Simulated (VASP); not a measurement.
# LaAsRuO (P4/nmm) in VASP: single point with LDA

Aim: the single point of LaAsRuO with LDA.

Program: VASP 6.6.1. These are calculated values, not measurements. Logs are shortened: lines on timing, memory, paths and dates and some standing lists are left out, and cuts for length are marked.

## 1. The cell of the first run

The structure is tetragonal, space group P4/nmm (No. 129). Conventional cell: a = 4.083 Å, b = 4.083 Å, c = 8.742 Å, α = 90.00°, β = 90.00°, γ = 90.00°. La (site symmetry 4mm) has 4 Ru at 2.75 Å and 5 As at 3.11 to 3.48 Å and 4 O at 3.25 Å within 3.6 Å. As (site symmetry 4mm) has 4 O at 2.12 Å within 2.8 Å. Within 3.6 Å of Ru (site symmetry -4m2) lie 4 La at 2.75 Å and 4 Ru at 2.89 Å. Within 2.9 Å of O (site symmetry -4m2) lie 4 As at 2.12 Å and 4 O at 2.89 Å.

## 2. Single point, LDA

Contents of POSCAR:

```
LaAsRuO
1.0
    4.0825218154      0.0000000000      0.0000000000
    0.0000000000      4.0825218154      0.0000000000
    0.0000000000      0.0000000000      8.7420784211
La As Ru O
2 2 2 2
Direct
    0.0000000000      0.5000000000      0.7894415637
    0.5000000000      0.0000000000      0.2105584363
    0.0000000000      0.5000000000      0.4337890914
    0.5000000000      0.0000000000      0.5662109086
    0.0000000000      0.0000000000      0.0000000000
    0.5000000000      0.5000000000      0.0000000000
    0.0000000000      0.0000000000      0.5000000000
    0.5000000000      0.5000000000      0.5000000000
```

Contents of INCAR.step1:

```
SYSTEM = LaAsRuO
ALGO = Normal
EDIFF = 1E-7
ENCUT = 520
ISIF = 2
ISMEAR = 0
LASPH = .True.
LCHARG = .True.
LMAXMIX = 6
LREAL = .False.
LWAVE = .False.
NBANDS = 46
NELM = 80
PREC = Accurate
SIGMA = 0.1
```

Contents of KPOINTS.step1:

```
k-points
0
Gamma
  4 4 2
  0 0 0
```

Contents of INCAR.step2:

```
SYSTEM = LaAsRuO
ALGO = Normal
EDIFF = 1E-7
ENCUT = 520
ICHARG = 11
ISIF = 2
ISMEAR = -5
LASPH = .True.
LCHARG = .False.
LMAXMIX = 6
LORBIT = 10
LREAL = .False.
LWAVE = .False.
NBANDS = 46
NEDOS = 1001
NELM = 80
PREC = Accurate
SIGMA = 0.1
```

Contents of KPOINTS.step2:

```
k-points
0
Gamma
  6 6 3
  0 0 0
```

Potentials or basis: VASP PAW LDA potentials, release 64 (La, As, Ru_pv, O).

Command:

```
$ cat potpaw_LDA.64/La/POTCAR potpaw_LDA.64/As/POTCAR potpaw_LDA.64/Ru_pv/POTCAR potpaw_LDA.64/O/POTCAR > POTCAR
$ cp INCAR.step1 INCAR
$ cp KPOINTS.step1 KPOINTS
$ mpirun -np 1 vasp_std > vasp.out
$ cp INCAR.step2 INCAR
$ cp KPOINTS.step2 KPOINTS
$ mpirun -np 1 vasp_std > vasp.out
```

OUTCAR:

```text
SYSTEM = LaAsRuO
   EDIFF = 1E-7
   ENCUT = 520
   ICHARG = 11
   ISIF = 2
   ISMEAR = -5
   LASPH = .True.
   LORBIT = 10
   LREAL = .False.
   NELM = 80
   PREC = Accurate

 ion  position               nearest neighbor table
   1  0.000  0.500  0.789-   5 2.75   6 2.75   5 2.75   6 2.75   3 3.11
   2  0.500  0.000  0.211-   5 2.75   6 2.75   6 2.75   5 2.75   4 3.11
   3  0.000  0.500  0.434-   7 2.12   8 2.12   7 2.12   8 2.12   1 3.11
   4  0.500  0.000  0.566-   7 2.12   8 2.12   8 2.12   7 2.12   2 3.11
   5  0.000  0.000  0.000-   1 2.75   2 2.75   1 2.75   2 2.75   6 2.89   6 2.89   6 2.89   6 2.89

   6  0.500  0.500  0.000-   1 2.75   2 2.75   2 2.75   1 2.75   5 2.89   5 2.89   5 2.89   5 2.89

   7  0.000  0.000  0.500-   3 2.12   4 2.12   3 2.12   4 2.12
   8  0.500  0.500  0.500-   3 2.12   4 2.12   4 2.12   3 2.12

  LATTYP: Found a simple tetragonal cell.
 ALAT       =     4.0825218154
 C/A-ratio  =     2.1413427328

  Lattice vectors:

 A1 = (   4.0825218154,   0.0000000000,   0.0000000000)
 A2 = (   0.0000000000,   4.0825218154,   0.0000000000)
 A3 = (   0.0000000000,   0.0000000000,   8.7420784211)

Analysis of symmetry for initial positions (statically):
=====================================================================
 Subroutine PRICEL returns:
 Original cell was already a primitive cell.

 Routine SETGRP: Setting up the symmetry group for a
 simple tetragonal supercell.

 Subroutine GETGRP returns: Found 16 space group operations
 (whereof  8 operations were pure point group operations)
 out of a pool of 16 trial point group operations.

The static configuration has the point symmetry D_2d.
 The point group associated with its full space group is D_4h.

Analysis of symmetry for dynamics (positions and initial velocities):
=====================================================================
 Subroutine PRICEL returns:
 Original cell was already a primitive cell.

 Routine SETGRP: Setting up the symmetry group for a
 simple tetragonal supercell.

 Subroutine GETGRP returns: Found 16 space group operations
 (whereof  8 operations were pure point group operations)
 out of a pool of 16 trial point group operations.

The dynamic configuration has the point symmetry D_2d.
 The point group associated with its full space group is D_4h.

 Subroutine INISYM returns: Found 16 space group operations
 (whereof  8 operations are pure point group operations),
 and found     1 'primitive' translations

----------------------------------------------------------------------------------------

                                     Primitive cell

  volume of cell :     145.7041

  direct lattice vectors                    reciprocal lattice vectors
     4.082521815  0.000000000  0.000000000     0.244946640  0.000000000  0.000000000
     0.000000000  4.082521815  0.000000000     0.000000000  0.244946640  0.000000000
     0.000000000  0.000000000  8.742078421     0.000000000  0.000000000  0.114389274

  length of vectors
     4.082521815  4.082521815  8.742078421     0.244946640  0.244946640  0.114389274

  position of ions in fractional coordinates (direct lattice)
     0.000000000  0.500000000  0.789441564
     0.500000000  0.000000000  0.210558436
     0.000000000  0.500000000  0.433789091
     0.500000000  0.000000000  0.566210909
     0.000000000  0.000000000  0.000000000
     0.500000000  0.500000000  0.000000000
     0.000000000  0.000000000  0.500000000
     0.500000000  0.500000000  0.500000000

  ion indices of the primitive-cell ions
   primitive index   ion index
                 1           1
                 2           2
                 3           3
                 4           4
                 5           5
                 6           6
                 7           7
                 8           8

----------------------------------------------------------------------------------------

 KPOINTS: k-points

Automatic generation of k-mesh.
 Grid dimensions read from file:
 generate k-points for:    6    6    3

 Generating k-lattice:

  Cartesian coordinates                     Fractional coordinates (reciprocal lattice)
     0.040824440  0.000000000  0.000000000     0.166666667  0.000000000  0.000000000
     0.000000000  0.040824440  0.000000000     0.000000000  0.166666667  0.000000000
     0.000000000  0.000000000  0.038129758     0.000000000  0.000000000  0.333333333

  Length of vectors
     0.040824440  0.040824440  0.038129758

  Shift w.r.t. Gamma in fractional coordinates (k-lattice)
     0.000000000  0.000000000  0.000000000

 TETIRR: Found    165 inequivalent tetrahedra from      648

 Subroutine IBZKPT returns following result:
 ===========================================

 Found     20 irreducible k-points:

 Following reciprocal coordinates:
            Coordinates               Weight
  0.000000  0.000000  0.000000      1.000000
  0.166667  0.000000  0.000000      4.000000
  0.333333  0.000000  0.000000      4.000000
  0.500000  0.000000  0.000000      2.000000
  0.166667  0.166667  0.000000      4.000000
  0.333333  0.166667  0.000000      8.000000
[... 12 lines left out ...]
  0.500000  0.333333  0.333333      8.000000
  0.500000  0.500000  0.333333      2.000000
   k-points           NKPTS =     20   k-points in BZ     NKDIM =     20   number of bands    NBANDS=     46
   number of dos      NEDOS =   1001   number of ions     NIONS =      8
   total plane-waves  NPLWV =  63000
   dimension x,y,z NGX =    30 NGY =   30 NGZ =   70
   dimension x,y,z NGXF=    60 NGYF=   60 NGZF=  140
   ions per type =               2   2   2   2
   NGX,Y,Z   is equivalent  to a cutoff of  12.22, 12.22, 13.31 a.u.
   NGXF,Y,Z  is equivalent  to a cutoff of  24.43, 24.43, 26.62 a.u.
 SYSTEM =  LaAsRuO
   PREC   = accura    normal or accurate (medium, high low for compatibility)
   ISTART =      0    job   : 0-new  1-cont  2-samecut
   ICHARG =     11    charge: 1-file 2-atom 10-const
   ISPIN  =      1    spin polarized calculation?
   LNONCOLLINEAR =      F non collinear calculations
   LSORBIT =      F    spin-orbit coupling
   LASPH  =      T    aspherical Exc in radial PAW
   ENCUT  =  520.0 eV  38.22 Ry    6.18 a.u.   7.59  7.59 16.25*2*pi/ulx,y,z
   NELM   =     80;   NELMIN=  2; NELMDL=  0     # of ELM steps
   EDIFF  = 0.1E-06   stopping-criterion for ELM
   LREAL  =      F    real-space projection
   EDIFFG = 0.1E-05   stopping-criterion for IOM
   NSW    =      0    number of steps for IOM
   IBRION =     -1    ionic relax: 0-MD 1-quasi-New 2-CG
   NFREE  =      0    steps in history (QN), initial steepest desc. (CG)
   ISIF   =      2    stress and relaxation
   ISYM   =      2    0-nonsym 1-usesym 2-fastsym
   POTIM  = 0.5000    time-step for ionic-motion
   TEBEG  =    0.0;   TEEND  =   0.0 temperature during run
   PSTRESS=    0.0 pullay stress
   NELECT =      72.0000    total number of electrons
   NUPDOWN=      -1.0000    fix difference up-down
   EMIN   =  10.00;   EMAX   =-10.00  energy-range for DOS
   EFERMI =   0.00;   METHOD = LEGACY
   ISMEAR =    -5;   SIGMA  =   0.10  broadening in eV -4-tet -1-fermi 0-gaus
   EFERMI_NEDOS =   21; number of points for ismear=-14 and -15
   IALGO  =     38    algorithm
   IMIX   =      4    mixing-type and parameters
     AMIX     =   0.40;   BMIX     =  1.00
     AMIX_MAG =   1.60;   BMIX_MAG =  1.00
  volume/ion in A,a.u.               =      18.21       122.91
  Fermi-wavevector in a.u.,A,eV,Ry     =   1.294281  2.445836 22.791964  1.675162
  Thomas-Fermi vector in A             =   2.425873
   LORBIT       =     10    0 simple, 1 ext, 2 COOP (PROOUT), +10 PAW based schemes
   GGA     = CA    functional components
   LHFCALC =     F    Hartree Fock is set to
   AEXX    =    0.0000 exact exchange contribution
   IVDW    =     0    specifies the selected vdW correction
   LEPSILON=     F    determine dielectric tensor
   LRPA    =     F    only Hartree local field effects (RPA)
 non-spin polarized calculation
 Fermi weights with tetrahedron method with Bloechl corrections
  energy-cutoff  :      520.00
  volume of cell :      145.70
 maximum number of plane-waves:      3941

 number of electron      72.0000000 magnetization

 Free energy of the ion-electron system (eV)
  ---------------------------------------------------
  ext. energy  EPLUGINS =         0.00000000
  ---------------------------------------------------
  free energy    TOTEN  =       -56.21327859 eV

  energy without entropy =      -56.21327859  energy(sigma->0) =      -56.21327859

 E-fermi :   8.2253     XC(G=0): -11.2876

 val. band max:        8.2736240440   @ k =   0.1667   0.0000   0.3333
 cond. band min:       8.2390621819   @ k =   0.5000   0.0000   0.0000
 fundamental gap:     -0.0345618622
 Fermi energy:         8.2253269433

 k-point     1 :       0.0000    0.0000    0.0000
  band No.  band energies     occupation
      1     -33.3757      2.00000
      2     -33.3757      2.00000
      3     -33.1133      2.00000
      4     -33.1133      2.00000
      5     -33.1065      2.00000
      6     -33.0262      2.00000
[... 38 lines left out ...]
     45      11.3064      0.00000
     46      11.3319      0.00000
[... 890 lines left out ...]
      6     -33.0603      2.00000
[... 38 lines left out ...]
     45      11.4225      0.00000
     46      11.4510      0.00000

------------------------ aborting loop because EDIFF is reached ----------------------------------------

  FORCE on cell =-STRESS in cart. coord.  units (eV):
  Direction    XX          YY          ZZ          XY          YZ          ZX
  --------------------------------------------------------------------------------------
  -------------------------------------------------------------------------------------
  Total       -0.2341252     -0.2341252      0.3611066      0.0000000      0.0000000      0.0000000
  in kB       -2.5744651     -2.5744651      3.9707657      0.0000000      0.0000000      0.0000000
  external PRESSURE =      -0.3927215 kB  Pullay stress =       0.0000000 kB

 VOLUME and BASIS-vectors are now :
 -----------------------------------------------------------------------------
  energy-cutoff  :      520.00
  volume of cell :      145.70
      direct lattice vectors                 reciprocal lattice vectors
     4.082521815  0.000000000  0.000000000     0.244946640  0.000000000  0.000000000
     0.000000000  4.082521815  0.000000000     0.000000000  0.244946640  0.000000000
     0.000000000  0.000000000  8.742078421     0.000000000  0.000000000  0.114389274

 POSITION                                       TOTAL-FORCE (eV/Angst)
 -----------------------------------------------------------------------------------
      0.00000      2.04126      6.90136        -0.000000     -0.000000      0.256742
      2.04126      0.00000      1.84072         0.000000     -0.000000     -0.256742
      0.00000      2.04126      3.79222         0.000000     -0.000000     -0.077704
      2.04126      0.00000      4.94986         0.000000     -0.000000      0.077704
      0.00000      0.00000      0.00000         0.000000      0.000000      0.000000
      2.04126      2.04126      0.00000        -0.000000     -0.000000      0.000000
      0.00000      0.00000      4.37104         0.000000     -0.000000      0.000000
      2.04126      2.04126      4.37104        -0.000000      0.000000      0.000000
 -----------------------------------------------------------------------------------
    total drift:                                0.000000      0.000000      0.000000

  FREE ENERGIE OF THE ION-ELECTRON SYSTEM (eV)
  ---------------------------------------------------
  free  energy   TOTEN  =       -56.2132785919 eV

  energy  without entropy=      -56.2132785919  energy(sigma->0) =      -56.21327859

 total charge

# of ion       s       p       d       f       tot
--------------------------------------------------
    1        2.059   5.538   1.002   0.307   8.907
    2        2.059   5.538   1.002   0.307   8.907
    3        1.362   1.205   0.092   0.000   2.659
    4        1.362   1.205   0.092   0.000   2.659
    5        0.384   6.085   6.325   0.000  12.794
    6        0.384   6.085   6.325   0.000  12.794
    7        1.614   3.307   0.000   0.000   4.921
    8        1.614   3.307   0.000   0.000   4.921
--------------------------------------------------
tot         10.836  32.271  14.839   0.615  58.560
```

Run time: 2.5 min. Hardware: 1 thread of Intel Xeon 6975P-C (Granite Rapids), shared host; peak memory 0.28 GiB.

Results:

- Valence electrons inside the program's atomic spheres: La 8.91; As 2.66; Ru 12.79; O 4.92

Caveat: the k points lie up to 0.38 Å⁻¹ apart; spin-orbit coupling is left out, which moves the levels of the heavy elements.
